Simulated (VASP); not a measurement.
# ZrO2: from the relaxed cell to its vibrations, part 2 of 2

What lattice, stiffness and vibrations does ZrO2 have at one level of theory? The starting structure is a measured crystal structure from the Crystallography Open Database. All runs use LDA.

VASP 6.6.1.

So far. Step 3 (Elastic constants): The elastic tensor has C11 = 577.8, C12 = 119.2, C44 = 74.4 GPa; its Hill averages are a bulk modulus of 272.1 and a shear modulus of 119.2 GPa. Step 4 (Modes of the relaxed cell): The zone-centre modes at 10.611 Å³ an atom are T2g 580.6, T1u 265.9 cm⁻¹.

### Step 5. Modes at 0.97 of that volume

Level of this step: LDA; plane waves and PAW (Zr_sv, O) (VASP).

Shape and positions were first relaxed at this volume, in a run that isn't shown.

The input, INCAR:

```
SYSTEM = ZrO2
PREC = Accurate
ENCUT = 560
EDIFF = 1E-08
NELM = 100
ISMEAR = 0
SIGMA = 0.03
LREAL = .FALSE.
ALGO = Normal
GGA = CA
NBANDS = 18
LASPH = .TRUE.
LORBIT = 11
LWAVE = .FALSE.
LCHARG = .FALSE.
KPAR = 4
IBRION = 8
LEPSILON = .TRUE.
LPEAD = .TRUE.
ISIF = 2
```

The input, POSCAR:

```
ZrO2
1.0
    0.0000000000      2.4900534079      2.4900534079
    2.4900534079      0.0000000000      2.4900534079
    2.4900534079      2.4900534079      0.0000000000
Zr O
1 2
Direct
    0.0000000000      0.0000000000      0.0000000000
    0.7500000000      0.7500000000      0.7500000000
    0.2500000000      0.2500000000      0.2500000000
```

The input, KPOINTS:

```
Automatic mesh
0
Gamma
14 14 14
0 0 0
```

The projector-augmented-wave data sets are Zr_sv and O (LDA family, release 64).

Run with:

```console
> mpirun -np 4 vasp_std
```

The log of the run:

```text
[... set-up lines as in an earlier step ...]
 entering main loop
       N       E                     dE             d eps       ncg     rms          rms(c)
DAV:   1     0.193165342126E+03    0.19317E+03   -0.15118E+04  3744   0.146E+03
DAV:   2    -0.280103125392E+02   -0.22118E+03   -0.21524E+03  4608   0.374E+02
DAV:   3    -0.371503803159E+02   -0.91401E+01   -0.91052E+01  5044   0.732E+01
DAV:   4    -0.374122134727E+02   -0.26183E+00   -0.26166E+00  5064   0.972E+00
[...]
DAV:  14    -0.313409937402E+02    0.73727E-07   -0.26959E-07  4908   0.407E-03    0.420E-03
DAV:  15    -0.313409937241E+02    0.16059E-07   -0.49326E-08  3966   0.227E-03    0.385E-04
DAV:  16    -0.313409937239E+02    0.20282E-09   -0.32160E-09  1890   0.484E-04
   1 F= -.31340994E+02 E0= -.31340994E+02  d E =-.140989E-39
 Linear response reoptimize wavefunctions to high precision
DAV:   1    -0.313409937240E+02   -0.63665E-10   -0.21307E-09  3114   0.304E-04
DAV:   2    -0.313409937240E+02    0.45475E-12   -0.11213E-10  1884   0.638E-05
 Linear response to external field (no local field effect), progress :
[...]
RMM:  14    -0.667045064504E+00   -0.40900E-06   -0.22704E-06 22021   0.494E-04    0.917E-05
 first order change of Fermi-energy  -0.40958E-02
 force on displaced ion       1 direction 1 :  -7.864   0.000   0.000
 Born effective charge ion    1 direction 1 :   5.751   0.000   0.000
 Linear response progress:
  Degree of freedom:   2/  2
       N       E                     dE             d eps       ncg     rms          rms(c)
RMM:   1    -0.371805895945E+00   -0.37181E+00    0.16300E-01 35104   0.358E+00
RMM:   2    -0.357977612400E+00    0.13828E-01   -0.10932E-02 28882   0.692E-01    0.230E-01
RMM:   3    -0.359455041583E+00   -0.14774E-02   -0.24677E-03 31163   0.266E-01    0.123E-01
RMM:   4    -0.361360713740E+00   -0.19057E-02   -0.94265E-04 30587   0.183E-01    0.246E-02
[...]
RMM:  15    -0.361511133455E+00   -0.19286E-07   -0.14044E-07 39370   0.490E-05    0.623E-06
RMM:  16    -0.361511161480E+00   -0.28024E-07   -0.16310E-07 38204   0.291E-05    0.492E-07
RMM:  17    -0.361511167175E+00   -0.56956E-08   -0.44391E-08 38616   0.160E-05    0.240E-07
 first order change of Fermi-energy   0.16297E-02
 force on displaced ion       2 direction 1 : -12.854  -0.000  -0.000
 Born effective charge ion    2 direction 1 :  -2.876   0.000   0.000
 Born effective charges drift removed
 Linear response finished
```

The job ended after 4 min (4 MPI ranks of AMD EPYC 9R45, shared host; peak memory 3.7 GiB).

From OUTCAR (step 5):

```text
  Total        1.6916561      1.6916561      1.6916561     -0.0000000     -0.0000000      0.0000000
  in kB       87.7741603     87.7741603     87.7741603     -0.0000000     -0.0000000      0.0000000
  external PRESSURE =      87.7741603 kB  Pullay stress =       0.0000000 kB

 POSITION                                       TOTAL-FORCE (eV/Angst)
 -----------------------------------------------------------------------------------
      0.00000      0.00000      0.00000        -0.000000     -0.000000     -0.000000
      3.73508      3.73508      3.73508        -0.000000     -0.000000     -0.000000
      1.24503      1.24503      1.24503         0.000000      0.000000      0.000000
 -----------------------------------------------------------------------------------
    total drift:                                0.000000      0.000000      0.000000

 MACROSCOPIC STATIC DIELECTRIC TENSOR (including local field effects in DFT)
 ------------------------------------------------------
           5.791710    -0.000000    -0.000000
           0.000000     5.791710     0.000000
          -0.000000    -0.000000     5.791710
 ------------------------------------------------------

 MACROSCOPIC STATIC DIELECTRIC TENSOR IONIC CONTRIBUTION
 ------------------------------------------------------
          24.679142    -0.000000     0.000000
          -0.000000    24.679142    -0.000000
           0.000000    -0.000000    24.679142
 ------------------------------------------------------

[... 1 part as in an earlier step ...]

[... 1 further part left out ...]
```

The zone-centre modes at 10.293 Å³ an atom are T2g 608.5, T1u 300.1 cm⁻¹.

### Step 6. Modes at 1.03 of that volume

Shape and positions were first relaxed at this volume, in a run that isn't shown.

INCAR is that of step 5.

The input, POSCAR:

```
ZrO2
1.0
    0.0000000000      2.5403710739      2.5403710739
    2.5403710739      0.0000000000      2.5403710739
    2.5403710739      2.5403710739      0.0000000000
Zr O
1 2
Direct
    0.0000000000      0.0000000000      0.0000000000
    0.7500000000      0.7500000000      0.7500000000
    0.2500000000      0.2500000000      0.2500000000
```

KPOINTS is that of step 5.

Run with:

```console
> mpirun -np 4 vasp_std
```

The log of the run:

```text
[... set-up lines as in an earlier step ...]
 entering main loop
       N       E                     dE             d eps       ncg     rms          rms(c)
DAV:   1     0.190631105472E+03    0.19063E+03   -0.15074E+04  3744   0.145E+03
DAV:   2    -0.280142502091E+02   -0.21865E+03   -0.21269E+03  4594   0.367E+02
DAV:   3    -0.372031881629E+02   -0.91889E+01   -0.91527E+01  4878   0.738E+01
DAV:   4    -0.375317752505E+02   -0.32859E+00   -0.32837E+00  5310   0.104E+01
[...]
DAV:  14    -0.313479524532E+02    0.83976E-07   -0.48740E-07  4932   0.502E-03    0.391E-03
DAV:  15    -0.313479524334E+02    0.19869E-07   -0.60763E-08  4168   0.230E-03    0.533E-04
DAV:  16    -0.313479524330E+02    0.36061E-09   -0.39692E-09  1930   0.511E-04
   1 F= -.31347952E+02 E0= -.31347952E+02  d E =-.252009E-45
 Linear response reoptimize wavefunctions to high precision
DAV:   1    -0.313479524331E+02   -0.67303E-10   -0.31278E-09  3724   0.382E-04
DAV:   2    -0.313479524331E+02   -0.35016E-10   -0.12069E-10  1890   0.715E-05
 Linear response to external field (no local field effect), progress :
[...]
RMM:  32    -0.671807603522E+00    0.71303E-09    0.18663E-07 10255   0.764E-06    0.604E-06
 first order change of Fermi-energy   0.15890E-03
 force on displaced ion       1 direction 1 :  -4.696   0.000   0.000
 Born effective charge ion    1 direction 1 :   5.734   0.000   0.000
 Linear response progress:
  Degree of freedom:   2/  2
       N       E                     dE             d eps       ncg     rms          rms(c)
RMM:   1    -0.371212730676E+00   -0.37121E+00    0.16513E-01 34698   0.352E+00
RMM:   2    -0.357798530718E+00    0.13414E-01   -0.11281E-02 28491   0.684E-01    0.200E-01
RMM:   3    -0.359192202848E+00   -0.13937E-02   -0.22702E-03 31041   0.252E-01    0.107E-01
RMM:   4    -0.360974692933E+00   -0.17825E-02   -0.85582E-04 30405   0.172E-01    0.219E-02
[...]
RMM:  15    -0.361105408812E+00   -0.16563E-07    0.12887E-08 39263   0.429E-05    0.331E-06
RMM:  16    -0.361105426579E+00   -0.17767E-07   -0.65856E-08 38536   0.245E-05    0.253E-07
RMM:  17    -0.361105429661E+00   -0.30818E-08    0.10728E-08 38035   0.134E-05    0.403E-07
 first order change of Fermi-energy  -0.10084E-02
 force on displaced ion       2 direction 1 : -10.227   0.000   0.000
 Born effective charge ion    2 direction 1 :  -2.867   0.000   0.000
 Born effective charges drift removed
 Linear response finished
```

It took 4.5 min on 4 MPI ranks; peak memory 3.3 GiB; 18 min of CPU time.

OUTCAR, selected parts (step 6):

```text
  Total       -1.5379909     -1.5379909     -1.5379909      0.0000000      0.0000000     -0.0000000
  in kB      -75.1524021    -75.1524021    -75.1524021      0.0000000      0.0000000     -0.0000000
  external PRESSURE =     -75.1524021 kB  Pullay stress =       0.0000000 kB

 POSITION                                       TOTAL-FORCE (eV/Angst)
 -----------------------------------------------------------------------------------
      0.00000      0.00000      0.00000        -0.000000      0.000000     -0.000000
      3.81056      3.81056      3.81056        -0.000000     -0.000000     -0.000000
      1.27019      1.27019      1.27019         0.000000      0.000000      0.000000
 -----------------------------------------------------------------------------------
    total drift:                                0.000000      0.000000      0.000000

 MACROSCOPIC STATIC DIELECTRIC TENSOR (including local field effects in DFT)
 ------------------------------------------------------
           5.850415     0.000000     0.000000
           0.000000     5.850415     0.000000
           0.000000     0.000000     5.850415
 ------------------------------------------------------

 MACROSCOPIC STATIC DIELECTRIC TENSOR IONIC CONTRIBUTION
 ------------------------------------------------------
          38.689288     0.000000    -0.000000
           0.000000    38.689288    -0.000000
          -0.000000    -0.000000    38.689288
 ------------------------------------------------------

[... 1 part as in an earlier step ...]

[... 1 further part left out ...]
```

The zone-centre modes at 10.929 Å³ an atom are T2g 554.9, T1u 231.9 cm⁻¹.

### Step 7. Comparison

| run | volume (Å³/atom) | T2g | T1u | core minutes |
| --- | --- | --- | --- | --- |
| relaxation | 10.611 | - | - | 0.2 |
| elastic constants | 10.611 | - | - | 18.9 |
| modes of the relaxed cell | 10.611 | 580.6 | 265.9 | 16.6 |
| modes at 0.97 of that volume | 10.293 | 608.5 | 300.1 | 16.1 |
| modes at 1.03 of that volume | 10.929 | 554.9 | 231.9 | 18.0 |

Modes are in cm⁻¹, degenerate ones as one, matched by symmetry and order. A number in brackets counts the listed modes of one symmetry from the lowest. The symmetry labels come from an automatic analysis and can be wrong where levels nearly coincide. Core minutes are wall time times ranks of the run shown, on a shared host.

### Step 8. Summary of results

| Quantity | Value |
| --- | --- |
| relaxed volume | 10.61 Å³/atom |
| bulk modulus from two volumes | 270 GPa |
| Hill shear modulus | 119 GPa |
| mode T2g | 580.6 cm⁻¹ |
| mode T1u | 265.9 cm⁻¹ |
| Grüneisen parameter of T2g | 1.54 |
| Grüneisen parameter of T1u | 4.30 |

**Reading.** At the LDA level ZrO2 relaxes to 10.61 Å³ an atom. The bulk modulus is 270.5 GPa from the pressures at two volumes and 272.1 GPa as the Hill average of the elastic tensor, so the two routes agree. The mode Grüneisen parameters, from the cells at 0.97 and 1.03 of the volume, run from 1.54 (T2g) to 4.30 (T1u). The dielectric constants and Born charges in the logs aren't compared here; at a small gap they can be far off, and in a run without a gap they mean nothing. The frequencies are harmonic, and the splitting of polar modes by their long-range field is left out. All values are for a static lattice. Further runs on this material are not shown.

[Lines on the potential files, build, host, timing and source positions are cut from VASP's logs without a mark.]

[Logs are printed without paths, hosts, clocks, repeated set-up lines and the standing remarks that a program may print on its own settings, such as how far it seeks lower states.]

[Hosts, paths, dates, database ids (printed as entryN), source tags and the programs' standing remarks are cut or masked in the printed files.]
